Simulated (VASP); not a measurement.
# PtSe₂: binding between layers, by functional

PtSe₂, P-3m1 (no. 164), 3 atoms in the cell.

| Functional | Binding energy, rigid layers (meV/Å²) | Best gap between layers (Å) | Time (s) |
|---|---|---|---|
| vdW-DF2 | 16 | 3.3 | 484 |
| vdW-DF3-opt1 | 25 | 2.4 | 458 |
| vdW-DF3-opt2 | 26 | 2.5 | 428 |

## Input of the first row

INCAR:
```
SYSTEM = PtSe2
PREC = Accurate
ENCUT = 520
EDIFF = 1E-6
ISMEAR = 0
SIGMA = 0.02
LREAL = .FALSE.
LASPH = .TRUE.
GGA_COMPAT = .FALSE.
ALGO = Normal
NELM = 150
ISIF = 2
LWAVE = .FALSE.
LCHARG = .FALSE.
GGA = ML
LUSE_VDW = .TRUE.
AGGAC = 0.0
ZAB_VDW = -1.8867
KPAR = 4
```

KPOINTS.step1:
```
k-points
0
Gamma
  6 6 5
```

KPOINTS.step4:
```
k-points
0
Gamma
  6 6 4
```

KPOINTS.step10:
```
k-points
0
Gamma
  6 6 3
```

KPOINTS.step11:
```
k-points
0
Gamma
  6 6 2
```

POSCAR.step1:
```
PtSe2
1.0
    3.7240000000      0.0000000000      0.0000000000
   -1.8620000000      3.2250786037      0.0000000000
    0.0000000000      0.0000000000      4.6120000000
Pt Se
1 2
Direct
    0.0000000000      0.0000000000      0.0000000000
    0.6666666670      0.3333333330      0.7256071120
    0.3333333330      0.6666666670      0.2743928880
```

POSCAR.step2:
```
PtSe2
1.0
    3.7240000000      0.0000000000      0.0000000000
   -1.8620000000      3.2250786037      0.0000000000
    0.0000000000      0.0000000000      4.7620000000
Pt Se
1 2
Direct
    0.0000000000      0.0000000000      0.0000000000
    0.6666666670      0.3333333330      0.7342503150
    0.3333333330      0.6666666670      0.2657496850
```

POSCAR.step3:
```
PtSe2
1.0
    3.7240000000      0.0000000000      0.0000000000
   -1.8620000000      3.2250786037      0.0000000000
    0.0000000000      0.0000000000      4.9120000000
Pt Se
1 2
Direct
    0.0000000000      0.0000000000      0.0000000000
    0.6666666670      0.3333333330      0.7423656350
    0.3333333330      0.6666666670      0.2576343650
```

POSCAR.step4:
```
PtSe2
1.0
    3.7240000000      0.0000000000      0.0000000000
   -1.8620000000      3.2250786037      0.0000000000
    0.0000000000      0.0000000000      5.0620000000
Pt Se
1 2
Direct
    0.0000000000      0.0000000000      0.0000000000
    0.6666666670      0.3333333330      0.7500000000
    0.3333333330      0.6666666670      0.2500000000
```

POSCAR.step5:
```
PtSe2
1.0
    3.7240000000      0.0000000000      0.0000000000
   -1.8620000000      3.2250786037      0.0000000000
    0.0000000000      0.0000000000      5.2120000000
Pt Se
1 2
Direct
    0.0000000000      0.0000000000      0.0000000000
    0.6666666670      0.3333333330      0.7571949350
    0.3333333330      0.6666666670      0.2428050650
```

POSCAR.step6:
```
PtSe2
1.0
    3.7240000000      0.0000000000      0.0000000000
   -1.8620000000      3.2250786037      0.0000000000
    0.0000000000      0.0000000000      5.3620000000
Pt Se
1 2
Direct
    0.0000000000      0.0000000000      0.0000000000
    0.6666666670      0.3333333330      0.7639873180
    0.3333333330      0.6666666670      0.2360126820
```

POSCAR.step7:
```
PtSe2
1.0
    3.7240000000      0.0000000000      0.0000000000
   -1.8620000000      3.2250786037      0.0000000000
    0.0000000000      0.0000000000      5.5620000000
Pt Se
1 2
Direct
    0.0000000000      0.0000000000      0.0000000000
    0.6666666670      0.3333333330      0.7724739300
    0.3333333330      0.6666666670      0.2275260700
```

POSCAR.step8:
```
PtSe2
1.0
    3.7240000000      0.0000000000      0.0000000000
   -1.8620000000      3.2250786037      0.0000000000
    0.0000000000      0.0000000000      5.8620000000
Pt Se
1 2
Direct
    0.0000000000      0.0000000000      0.0000000000
    0.6666666670      0.3333333330      0.7841180480
    0.3333333330      0.6666666670      0.2158819520
```

POSCAR.step9:
```
PtSe2
1.0
    3.7240000000      0.0000000000      0.0000000000
   -1.8620000000      3.2250786037      0.0000000000
    0.0000000000      0.0000000000      6.2620000000
Pt Se
1 2
Direct
    0.0000000000      0.0000000000      0.0000000000
    0.6666666670      0.3333333330      0.7979080170
    0.3333333330      0.6666666670      0.2020919830
```

POSCAR.step10:
```
PtSe2
1.0
    3.7240000000      0.0000000000      0.0000000000
   -1.8620000000      3.2250786037      0.0000000000
    0.0000000000      0.0000000000      8.0620000000
Pt Se
1 2
Direct
    0.0000000000      0.0000000000      0.0000000000
    0.6666666670      0.3333333330      0.8430290250
    0.3333333330      0.6666666670      0.1569709750
```

POSCAR.step11:
```
PtSe2
1.0
    3.7240000000      0.0000000000      0.0000000000
   -1.8620000000      3.2250786037      0.0000000000
    0.0000000000      0.0000000000     13.0620000000
Pt Se
1 2
Direct
    0.0000000000      0.0000000000      0.0000000000
    0.6666666670      0.3333333330      0.9031159090
    0.3333333330      0.6666666670      0.0968840910
```

Commands (each step's output is kept before the next begins):
```
cat potpaw_PBE.64/Pt/POTCAR potpaw_PBE.64/Se/POTCAR > POTCAR
cp KPOINTS.step1 KPOINTS
cp POSCAR.step1 POSCAR
mpirun -np 4 vasp_std > vasp.out
rm WAVECAR CHG
cp POSCAR.step2 POSCAR
mpirun -np 4 vasp_std > vasp.out
rm WAVECAR CHG
cp POSCAR.step3 POSCAR
mpirun -np 4 vasp_std > vasp.out
rm WAVECAR CHG
cp KPOINTS.step4 KPOINTS
cp POSCAR.step4 POSCAR
mpirun -np 4 vasp_std > vasp.out
rm WAVECAR CHG
cp POSCAR.step5 POSCAR
mpirun -np 4 vasp_std > vasp.out
rm WAVECAR CHG
cp POSCAR.step6 POSCAR
mpirun -np 4 vasp_std > vasp.out
rm WAVECAR CHG
cp POSCAR.step7 POSCAR
mpirun -np 4 vasp_std > vasp.out
rm WAVECAR CHG
cp POSCAR.step8 POSCAR
mpirun -np 4 vasp_std > vasp.out
rm WAVECAR CHG
cp POSCAR.step9 POSCAR
mpirun -np 4 vasp_std > vasp.out
rm WAVECAR CHG
cp KPOINTS.step10 KPOINTS
cp POSCAR.step10 POSCAR
mpirun -np 4 vasp_std > vasp.out
rm WAVECAR CHG
cp KPOINTS.step11 KPOINTS
cp POSCAR.step11 POSCAR
mpirun -np 4 vasp_std > vasp.out
```

Changes of the last row against the first:
```
(all steps)
- GGA = ML
+ GGA = MK
+ PARAM1 = 0.1234568
+ PARAM2 = 0.58
+ IVDW_NL = 4
```

VASP 6.6.1 took 484 s on 4 cores (AMD EPYC 7R13 (Zen 3)), a shared host.
